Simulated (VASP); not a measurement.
# ZrS2 with r2SCAN: from relaxation to properties, part 2 of 5

Aim: relax ZrS2 with r2SCAN, compute its properties on that cell and hold them against experiment. The start is a computed cell from the Materials Project.

VASP 6.6.1; r2SCAN; plane waves and PAW (Zr_sv, S).

So far, gap on the k-mesh (eV): step 2 (relaxing cell and atoms (r2SCAN)) 1.45.

## 3. Density, ELF and potential (r2SCAN)

The relaxed cell gets a fresh self-consistent run, on a basis set for its own volume, to fix the density and to check the remaining stress.

File INCAR:

```
SYSTEM = ZrS2
PREC = Accurate
ENCUT = 400
EDIFF = 1E-06
NELM = 100
ISMEAR = 0
SIGMA = 0.05
LREAL = .FALSE.
ALGO = Normal
METAGGA = R2SCAN
LASPH = .TRUE.
NBANDS = 18
LORBIT = 11
LWAVE = .FALSE.
LCHARG = .TRUE.
ISIF = 2
LELF = .TRUE.
LVHAR = .TRUE.
```

File POSCAR:

```
ZrS2
1.0
    3.6930938219      0.0000000000      0.0000000000
   -1.8465469109      3.1983130683      0.0000000000
    0.0000000000      0.0000000000      6.0605141059
Zr S
1 2
Direct
    0.0000000000      0.0000000000      0.0000000000
    0.6666666700      0.3333333300      0.7632653342
    0.3333333300      0.6666666700      0.2367346658
```

File KPOINTS:

```
Automatic mesh
0
Gamma
6 6 3
0 0 0
```

PAW data sets: Zr_sv and S (PBE family, release 64).

On the command line:

```sh
mpirun -np 2 vasp_std
```

What it wrote:

```text
[banner, memory and clock lines left out]
running    2 mpi-ranks, on    1 nodes
 distrk:  each k-point on    2 cores,    1 groups
 distr:  one band on    1 cores,    2 groups

 POSCAR found type information on POSCAR ZrS
 POSCAR found :  2 types and       3 ions
 [... a notice as in an earlier step ...]

 LDA part: xc-table for (None), standard interpolation
 POSCAR, INCAR and KPOINTS ok, starting setup
 FFT: planning ... GRIDC
 FFT: planning ... GRID_SOFT
 FFT: planning ... GRID
 WAVECAR not read
 entering main loop
       N       E                     dE             d eps       ncg     rms          rms(c)
DAV:   1     0.117987782299E+03    0.11799E+03   -0.10658E+04   612   0.103E+03
DAV:   2    -0.455405397354E+02   -0.16353E+03   -0.16054E+03   826   0.266E+02
DAV:   3    -0.541936680491E+02   -0.86531E+01   -0.86121E+01  1006   0.561E+01
DAV:   4    -0.543629783814E+02   -0.16931E+00   -0.16879E+00   882   0.738E+00
DAV:   5    -0.543682116689E+02   -0.52333E-02   -0.52296E-02   968   0.989E-01    0.173E+01
DAV:   6    -0.441333122220E+02    0.10235E+02   -0.71299E+00   836   0.193E+01    0.803E+00
DAV:   7    -0.441157082513E+02    0.17604E-01   -0.78322E-01   794   0.588E+00    0.392E+00
DAV:   8    -0.441530287949E+02   -0.37321E-01   -0.14335E-01   832   0.219E+00    0.852E-01
DAV:   9    -0.441551019700E+02   -0.20732E-02   -0.21923E-02   784   0.946E-01    0.519E-01
DAV:  10    -0.441557971021E+02   -0.69513E-03   -0.19596E-03   900   0.306E-01    0.266E-01
DAV:  11    -0.441559038276E+02   -0.10673E-03   -0.63979E-04   728   0.178E-01    0.787E-02
DAV:  12    -0.441559430587E+02   -0.39231E-04   -0.77749E-05   684   0.652E-02    0.274E-02
DAV:  13    -0.441559461325E+02   -0.30738E-05   -0.81137E-06   814   0.202E-02    0.102E-02
DAV:  14    -0.441559463057E+02   -0.17317E-06   -0.10588E-06   532   0.822E-03
   1 F= -.44155946E+02 E0= -.44155946E+02  d E =-.420635E-19
```

Run time: 39 s. Hardware: 2 MPI ranks of AMD EPYC 7R43, shared host; peak memory 0.22 GiB; 76 s of CPU time.

From OUTCAR (step 3):

```text
  LATTYP: Found a hexagonal cell.
 ALAT       =     3.6930938219
 C/A-ratio  =     1.6410398431

The static configuration has the point symmetry D_3d.

 Found     17 irreducible k-points:

   ENCUT  =  400.0 eV  29.40 Ry    5.42 a.u.   6.02  6.02  9.88*2*pi/ulx,y,z

   NELECT =      24.0000    total number of electrons

 E-fermi :   4.1164

 k-point     1 :       0.0000    0.0000    0.0000
  band No.  band energies     occupation
    ...
      8       0.9636      2.00000
      9       0.9636      2.00000
     10       3.7436      2.00000
     11       3.7436      2.00000
     12       3.7896      2.00000
     13       5.7585      0.00000
     14       5.7585      0.00000
     15       6.6648      0.00000
     16       9.2189      0.00000
     17       9.2189      0.00000
    ...

 k-point     2 :       0.1667   -0.0000    0.0000
  band No.  band energies     occupation
    ...
      8       0.7535      2.00000
      9       1.1193      2.00000
     10       2.3518      2.00000
     11       3.1754      2.00000
     12       3.8075      2.00000
     13       5.8268      0.00000
     14       6.4700      0.00000
     15       6.9433      0.00000
     16       8.8099      0.00000
     17       9.1504      0.00000
    ...

  Total       -0.0229520     -0.0229520      0.0203399     -0.0000000     -0.0000000     -0.0000000
  in kB       -0.5137011     -0.5137011      0.4552370     -0.0000000     -0.0000000     -0.0000000
  external PRESSURE =      -0.1907217 kB  Pullay stress =       0.0000000 kB

  energy-cutoff  :      400.00
  volume of cell :       71.58
      direct lattice vectors                 reciprocal lattice vectors
     3.693093822  0.000000000  0.000000000     0.270775682  0.156332413  0.000000000
    -1.846546911  3.198313068  0.000000000     0.000000000  0.312664826  0.000000000
     0.000000000  0.000000000  6.060514106     0.000000000  0.000000000  0.165002504

 POSITION                                       TOTAL-FORCE (eV/Angst)
 -----------------------------------------------------------------------------------
      0.00000      0.00000      0.00000         0.000000      0.000000      0.000000
      1.84655      1.06610      4.62578        -0.000000     -0.000000     -0.002108
     -0.00000      2.13221      1.43473         0.000000      0.000000      0.002108
 -----------------------------------------------------------------------------------
    total drift:                                0.000000      0.000000     -0.000000

  FREE ENERGIE OF THE ION-ELECTRON SYSTEM (eV)
  ---------------------------------------------------
  free  energy   TOTEN  =       -44.1559463057 eV

  energy  without entropy=      -44.1559463057  energy(sigma->0) =      -44.15594631

 total charge
# of ion       s       p       d       tot
------------------------------------------
    1        2.164   6.024   1.366   9.554
    2        1.333   2.446   0.000   3.778
    3        1.333   2.446   0.000   3.778
--------------------------------------------------
tot          4.830  10.915   1.366  17.111

[... 3 parts as in an earlier step ...]

[... 7 further parts left out ...]
```

Numbers from this step:

```yaml
electronic_steps: 14
fermi_energy: 4.116 eV
pressure: -0.01907 GPa
```

Valence electrons inside each PAW sphere by angular momentum. Sphere charges, by row:

```csv
atom,s (e),p (e),d (e),tot (e)
Zr1,2.164,6.024,1.366,9.554
S2,1.333,2.446,0,3.778
S3,1.333,2.446,0,3.778
```

Electrostatic potential energy in the ac plane at fractional y = 0.000, with atoms of Zr within 0.2 Å of it. With pseudopotentials it is smooth inside the atoms' cores, unlike the true potential.

Values in eV, 22 rows by 14 columns, each cell a mean:
```
-65 -65 -54 -31 -11  -2   1   2   1  -3 -14 -39 -58 -65
-60 -56 -43 -21  -6  -1   1   2   1  -2  -8 -28 -47 -58
-40 -34 -23  -8  -2   0   1   1   1   0  -3 -12 -26 -36
-14 -11  -6  -2   0   1   0   0   0   0   0  -3  -7 -12
 -3  -2  -1   1   1   1   0  -1   0   1   1   0  -1  -2
  2   2   3   3   3   2   0   0   0   2   3   3   2   2
  4   4   4   4   4   3   2   1   2   3   4   4   4   4
  5   5   5   5   5   4   4   4   4   4   5   5   5   5
  6   6   6   6   6   5   5   5   5   5   6   6   6   6
  6   6   6   6   6   6   6   6   6   6   6   6   6   6
  6   6   6   6   6   6   6   6   6   6   6   6   6   6
  6   6   6   6   6   6   6   6   6   6   6   6   6   6
  6   6   6   6   6   5   5   5   5   6   6   6   6   6
  5   5   5   5   5   5   4   4   4   5   5   5   5   5
  4   4   5   5   4   3   2   2   3   4   4   5   4   4
  2   2   3   3   3   2   0   0   1   2   3   3   3   2
 -1  -1   0   2   2   1   0  -1   0   1   2   1   0  -1
-10  -8  -4  -1   0   0   0   0   0   1   0  -2  -5  -8
-32 -27 -17  -6  -2   0   1   1   1   0  -2  -8 -19 -29
-55 -50 -37 -17  -5  -1   1   2   1  -1  -6 -23 -41 -52
-65 -64 -52 -29 -10  -2   1   2   1  -3 -13 -37 -56 -65
-65 -65 -58 -35 -12  -2   1   2   0  -4 -16 -43 -61 -65
```
Columns run along a (3.7 Å; values clipped at the 3rd and 97th percentile), rows up along c (6.1 Å). Atoms in or near the plane, at fractional coordinates: Zr at (0.00, 0.00).

ELF in the ac plane at fractional y = 0.000, with atoms of Zr within 0.2 Å of it. It is the smooth field of the valence electrons, not physical close to the nuclei.

Ten even steps from '_' (0.00) to '@' (0.80), each cell a mean:
```
@@@@@@**::..::--::..::##@@@@
@@@@%%==..--++**++::::++@@@@
%%##==::--**%%%%##++::::++##
::....::++%%@@@@@@%%++....::
____..==##@@@@@@@@@@##--..__
____::++%%@@@@@@@@@@##==..__
____..++##%%@@@@@@%%##--..__
____..--++##%%%%%%##++::____
______..--==++++++==::..____
__________..........________
____________________________
____________________________
______..::--======--::______
____..::++**##%%##**==::____
____..==##%%@@@@@@%%**--..__
____::++%%@@@@@@@@@@##==..__
____..++%%@@@@@@@@@@##--..__
......--**%%@@@@@@%%++::....
**++--::==##%%@@%%**--::--++
@@@@##--::==**##**--::==%%@@
@@@@@@++....----::..::##@@@@
%%@@@@**::....::....::%%@@@@
```
Columns run along a (3.7 Å), rows up along c (6.1 Å). Atoms in or near the plane, at fractional coordinates: Zr at (0.00, 0.00).

Valence density in the ac plane at fractional y = 0.000, with atoms of Zr within 0.2 Å of it. It is the smooth field of the valence electrons, not physical close to the nuclei.

Values in e/Å³, 22 rows by 14 columns, each cell a mean:
```
5.1 4.5 2.8 1.0 0.4 0.2 0.2 0.2 0.2 0.2 0.4 1.5 3.3 4.7
3.6 3.0 1.8 0.7 0.3 0.2 0.2 0.2 0.2 0.2 0.3 0.9 2.1 3.2
1.4 1.1 0.7 0.3 0.3 0.3 0.3 0.3 0.3 0.3 0.3 0.4 0.8 1.2
0.4 0.3 0.2 0.2 0.3 0.3 0.4 0.4 0.3 0.3 0.2 0.2 0.3 0.3
0.1 0.1 0.1 0.2 0.2 0.3 0.4 0.4 0.4 0.3 0.2 0.2 0.1 0.1
0.1 0.1 0.1 0.1 0.2 0.3 0.3 0.4 0.3 0.3 0.2 0.1 0.1 0.1
0.0 0.0 0.1 0.1 0.1 0.2 0.3 0.3 0.2 0.2 0.1 0.1 0.1 0.0
0.0 0.0 0.0 0.1 0.1 0.1 0.2 0.2 0.2 0.1 0.1 0.1 0.0 0.0
0.0 0.0 0.0 0.0 0.1 0.1 0.1 0.1 0.1 0.1 0.0 0.0 0.0 0.0
0.0 0.0 0.0 0.0 0.0 0.0 0.0 0.0 0.0 0.0 0.0 0.0 0.0 0.0
0.0 0.0 0.0 0.0 0.0 0.0 0.0 0.0 0.0 0.0 0.0 0.0 0.0 0.0
0.0 0.0 0.0 0.0 0.0 0.0 0.0 0.0 0.0 0.0 0.0 0.0 0.0 0.0
0.0 0.0 0.0 0.0 0.0 0.1 0.1 0.1 0.1 0.1 0.0 0.0 0.0 0.0
0.0 0.0 0.0 0.1 0.1 0.1 0.1 0.1 0.1 0.1 0.1 0.0 0.0 0.0
0.0 0.0 0.1 0.1 0.1 0.2 0.2 0.2 0.2 0.2 0.1 0.1 0.0 0.0
0.1 0.1 0.1 0.1 0.2 0.3 0.3 0.3 0.3 0.2 0.2 0.1 0.1 0.1
0.1 0.1 0.1 0.2 0.2 0.3 0.4 0.4 0.4 0.3 0.2 0.1 0.1 0.1
0.3 0.2 0.2 0.2 0.3 0.3 0.4 0.4 0.4 0.3 0.2 0.2 0.2 0.2
1.0 0.8 0.5 0.3 0.3 0.3 0.3 0.3 0.3 0.3 0.3 0.3 0.6 0.8
2.8 2.3 1.4 0.5 0.3 0.2 0.2 0.2 0.2 0.2 0.3 0.7 1.6 2.5
4.9 4.2 2.6 0.9 0.3 0.2 0.2 0.2 0.2 0.2 0.4 1.4 3.0 4.4
5.5 4.9 3.2 1.2 0.4 0.2 0.1 0.1 0.1 0.2 0.5 1.7 3.7 5.1
```
Columns run along a (3.7 Å), rows up along c (6.1 Å). Atoms in or near the plane, at fractional coordinates: Zr at (0.00, 0.00).

In this run the pressure is -0.02 GPa, small enough to go on.

## 4. Bands along the symmetry lines (r2SCAN)

The mesh alone shows little of the dispersion and can miss band extrema, so KPOINTS_OPT adds a path through the symmetry points after the self-consistent cycle.

File INCAR:

```
SYSTEM = ZrS2
PREC = Accurate
ENCUT = 400
EDIFF = 1E-06
NELM = 100
ISMEAR = 0
SIGMA = 0.05
LREAL = .FALSE.
ALGO = Normal
METAGGA = R2SCAN
LASPH = .TRUE.
NBANDS = 25
LORBIT = 11
LWAVE = .FALSE.
LCHARG = .FALSE.
KPAR = 2
```

POSCAR is that of step 3.

KPOINTS is that of step 3.

File KPOINTS_OPT:

```
Line mode
16
Line-mode
Reciprocal
  0.00000000   0.00000000   0.00000000 GAMMA
  0.50000000   0.00000000   0.00000000 M

  0.50000000   0.00000000   0.00000000 M
  0.33333333   0.33333333   0.00000000 K

  0.33333333   0.33333333   0.00000000 K
  0.00000000   0.00000000   0.00000000 GAMMA

  0.00000000   0.00000000   0.00000000 GAMMA
  0.00000000   0.00000000   0.50000000 A

  0.00000000   0.00000000   0.50000000 A
  0.50000000   0.00000000   0.50000000 L

  0.50000000   0.00000000   0.50000000 L
  0.33333333   0.33333333   0.50000000 H

  0.33333333   0.33333333   0.50000000 H
  0.00000000   0.00000000   0.50000000 A

  0.50000000   0.00000000   0.50000000 L
  0.50000000   0.00000000   0.00000000 M

  0.33333333   0.33333333   0.00000000 K
  0.33333333   0.33333333   0.50000000 H
```

On the command line:

```sh
mpirun -np 2 vasp_std
```

What it wrote:

```text
[banner, memory and clock lines left out]
running    2 mpi-ranks, on    1 nodes
 distrk:  each k-point on    1 cores,    2 groups
 distr:  one band on    1 cores,    1 groups

 POSCAR found type information on POSCAR ZrS
 POSCAR found :  2 types and       3 ions
 [... a notice as in an earlier step ...]

 LDA part: xc-table for (None), standard interpolation
 POSCAR, INCAR and KPOINTS ok, starting setup
 FFT: planning ... GRIDC
 FFT: planning ... GRID_SOFT
 FFT: planning ... GRID
 WAVECAR not read
 entering main loop
       N       E                     dE             d eps       ncg     rms          rms(c)
DAV:   1     0.103470982100E+03    0.10347E+03   -0.10028E+04   850   0.739E+02
DAV:   2    -0.461476566771E+02   -0.14962E+03   -0.14436E+03  1079   0.210E+02
DAV:   3    -0.542129544553E+02   -0.80653E+01   -0.79568E+01  1396   0.423E+01
DAV:   4    -0.543659523353E+02   -0.15300E+00   -0.15271E+00  1091   0.521E+00
DAV:   5    -0.543682267992E+02   -0.22745E-02   -0.22742E-02  1169   0.594E-01    0.173E+01
DAV:   6    -0.441349327226E+02    0.10233E+02   -0.58856E+00  1065   0.139E+01    0.775E+00
DAV:   7    -0.441192971251E+02    0.15636E-01   -0.72256E-01  1090   0.436E+00    0.410E+00
DAV:   8    -0.441544050871E+02   -0.35108E-01   -0.13857E-01   966   0.181E+00    0.106E+00
DAV:   9    -0.441554503952E+02   -0.10453E-02   -0.28195E-02  1040   0.855E-01    0.412E-01
DAV:  10    -0.441557329350E+02   -0.28254E-03   -0.15464E-03  1057   0.246E-01    0.261E-01
DAV:  11    -0.441559421757E+02   -0.20924E-03   -0.71538E-04  1062   0.153E-01    0.948E-02
DAV:  12    -0.441559328970E+02    0.92786E-05   -0.62125E-05  1016   0.417E-02    0.323E-02
DAV:  13    -0.441559462756E+02   -0.13379E-04   -0.18791E-05   935   0.268E-02    0.397E-02
DAV:  14    -0.441559466887E+02   -0.41315E-06   -0.13688E-06   956   0.781E-03
   1 F= -.44155947E+02 E0= -.44155947E+02  d E =-.107419E-24
 Start KPOINTS_OPT (optional k-point list driver)
k-point batch [1-17\144]
       N       E                     dE             ncg
DAV:   1    -0.146150483333E+04   -0.76240E+04      850
DAV:   2    -0.412472428053E+04   -0.26632E+04     1047
DAV:   3    -0.426481888990E+04   -0.14009E+03     1378
DAV:   4    -0.426708155378E+04   -0.22627E+01     1156
DAV:   5    -0.426711236201E+04   -0.30808E-01     1227
DAV:   6    -0.426711289289E+04   -0.53088E-03     1188
DAV:   7    -0.426711290101E+04   -0.81204E-05     1196
DAV:   8    -0.426711290106E+04   -0.53527E-07      756
[...]
k-point batch [137-144\144]
       N       E                     dE             ncg
DAV:   1     0.628521168168E+04   -0.70909E+04      400
DAV:   2     0.506729907112E+04   -0.12179E+04      485
DAV:   3     0.500953056609E+04   -0.57769E+02      654
DAV:   4     0.500746614168E+04   -0.20644E+01      536
DAV:   5     0.500744685731E+04   -0.19284E-01      499
DAV:   6     0.500744639871E+04   -0.45860E-03      535
DAV:   7     0.500744639114E+04   -0.75643E-05      520
DAV:   8     0.500744639100E+04   -0.14350E-06      358
```

Wall time 3.5 min (2 MPI ranks); peak memory 0.29 GiB; 7 min of CPU time.

OUTCAR, selected parts (step 4):

```text
The static configuration has the point symmetry D_3d.

 Found     17 irreducible k-points:

   k-points           NKPTS =     17   k-points in BZ     NKDIM =     17   number of bands    NBANDS=     25

   NELECT =      24.0000    total number of electrons

 E-fermi :   4.1647

 k-point     1 :       0.0000    0.0000    0.0000
  band No.  band energies     occupation
    ...
      8       0.9636      2.00000
      9       0.9636      2.00000
     10       3.7436      2.00000
     11       3.7436      2.00000
     12       3.7896      2.00000
     13       5.7586      0.00000
     14       5.7586      0.00000
     15       6.6649      0.00000
     16       9.2190      0.00000
     17       9.2190      0.00000
    ...

 k-point     2 :       0.1667   -0.0000    0.0000
  band No.  band energies     occupation
    ...
      8       0.7535      2.00000
      9       1.1193      2.00000
     10       2.3518      2.00000
     11       3.1754      2.00000
     12       3.8075      2.00000
     13       5.8269      0.00000
     14       6.4701      0.00000
     15       6.9433      0.00000
     16       8.8100      0.00000
     17       9.1505      0.00000
    ...

  Total       -0.0248954     -0.0248954      0.0189901     -0.0000000      0.0000000     -0.0000000
  in kB       -0.5571982     -0.5571982      0.4250278     -0.0000000      0.0000000     -0.0000000
  external PRESSURE =      -0.2297895 kB  Pullay stress =       0.0000000 kB

 POSITION                                       TOTAL-FORCE (eV/Angst)
 -----------------------------------------------------------------------------------
      0.00000      0.00000      0.00000        -0.000000      0.000000      0.000000
      1.84655      1.06610      4.62578         0.000000     -0.000000     -0.001745
     -0.00000      2.13221      1.43473         0.000000      0.000000      0.001745
 -----------------------------------------------------------------------------------
    total drift:                                0.000000      0.000000     -0.000000

  FREE ENERGIE OF THE ION-ELECTRON SYSTEM (eV)
  ---------------------------------------------------
  free  energy   TOTEN  =       -44.1559466887 eV

  energy  without entropy=      -44.1559466887  energy(sigma->0) =      -44.15594669

[... 8 parts as in an earlier step ...]

[... 5 further parts left out ...]
```

This step gave:

| Property | Result |
| --- | --- |
| bands | 25 |
| Fermi energy | 4.165 eV |
| pressure | -0.02298 GPa |
| least gap on mesh and path | 1.353 eV |
| least direct gap on mesh and path | 1.969 eV |
| valence top at k | 0.06667, 0.06667, 0 |
| conduction bottom at k | 0.5, 0, 0.5 |

Electronic bands along the path, in eV, zero at the valence-band top; v1 is the highest filled band, c1 the lowest empty one:

```csv
point,v4,v3,v2,v1,c1,c2,c3,c4
Γ,-2.89,-0.11,-0.11,-0.06,1.91,1.91,2.82,5.37
0.47 of the way,-2.63,-2.28,-0.94,-0.27,1.87,2.98,3.34,5.14
M,-2.55,-2.37,-1.68,-1.22,1.51,3.62,3.90,6.04
0.53 of the way,-2.34,-2.16,-2.10,-1.48,2.23,3.54,3.62,5.35
K,-3.34,-2.01,-2.01,-1.47,2.55,3.55,3.55,5.36
0.53 of the way,-2.87,-2.19,-1.50,-0.36,2.29,2.71,3.64,4.82
Γ,-2.89,-0.11,-0.11,-0.06,1.91,1.91,2.82,5.37
0.53 of the way,-2.87,-0.85,-0.16,-0.16,1.90,1.90,3.05,5.52
A,-2.86,-1.58,-0.20,-0.20,1.88,1.88,3.16,5.65
0.53 of the way,-2.61,-2.12,-1.01,-0.67,1.72,3.17,3.68,4.90
L,-2.66,-2.24,-1.03,-0.83,1.35,3.60,3.90,5.66
0.53 of the way,-2.34,-2.31,-1.81,-1.15,2.05,3.56,3.56,5.32
H,-3.09,-1.89,-1.80,-1.80,2.65,3.32,3.32,5.85
0.47 of the way,-2.50,-1.89,-1.76,-0.68,2.46,2.55,3.84,4.99
A,-2.86,-1.58,-0.20,-0.20,1.88,1.88,3.16,5.65
jump to L,-2.66,-2.24,-1.03,-0.83,1.35,3.60,3.90,5.66
0.47 of the way,-2.61,-2.26,-1.18,-1.11,1.44,3.61,3.90,5.82
M,-2.55,-2.37,-1.68,-1.22,1.51,3.62,3.90,6.04
jump to K,-3.34,-2.01,-2.01,-1.47,2.55,3.55,3.55,5.36
0.53 of the way,-3.23,-1.89,-1.89,-1.68,2.60,3.41,3.41,5.62
H,-3.09,-1.89,-1.80,-1.80,2.65,3.32,3.32,5.85
```

Of the projections kept (Zr, S), the largest for each band there; the rest of the weight can lie on other orbitals:

```csv
point,v4,v3,v2,v1,c1,c2,c3,c4
Γ,S 0.54,S 0.98,S 0.98,S 0.99,Zr 0.99,Zr 0.99,Zr 0.88,Zr 0.64
M,S 0.58,S 0.65,S 0.95,S 0.94,Zr 0.80,Zr 1.00,Zr 0.95,Zr 0.71
K,S 0.69,S 0.76,S 0.76,S 0.92,Zr 0.97,Zr 0.81,Zr 0.81,Zr 0.86
Γ,S 0.54,S 0.98,S 0.98,S 0.99,Zr 0.99,Zr 0.99,Zr 0.88,Zr 0.64
A,S 0.54,S 0.99,S 0.98,S 0.98,Zr 0.99,Zr 0.99,Zr 0.79,Zr 0.63
L,S 0.60,S 0.67,S 0.94,S 0.96,Zr 0.86,Zr 1.00,Zr 0.95,Zr 0.74
```

The path lowers the gap by 0.09 eV against the mesh alone, so a band edge lies off the mesh.

The path shows an indirect gap of 1.35 eV (valence top between K and Γ, conduction bottom at L). The least direct gap is 1.97 eV.

(Continued in part 3 of 5.)

[Lines on the potential files, build, host, timing and source positions are cut from VASP's logs without a mark.]

[Logs are printed without paths, hosts, clocks, repeated set-up lines and the standing remarks that a program may print on its own settings, such as how far it seeks lower states.]

[Hosts, paths, dates, database ids (printed as entryN), source tags and the programs' standing remarks are cut or masked in the printed files.]

[A measured line is paired with the nearest computed mode of its activity, which favours agreement.]

[In band tables of VASP the shares of atoms and orbitals are scaled to a sum of 1 inside the atoms' spheres.]
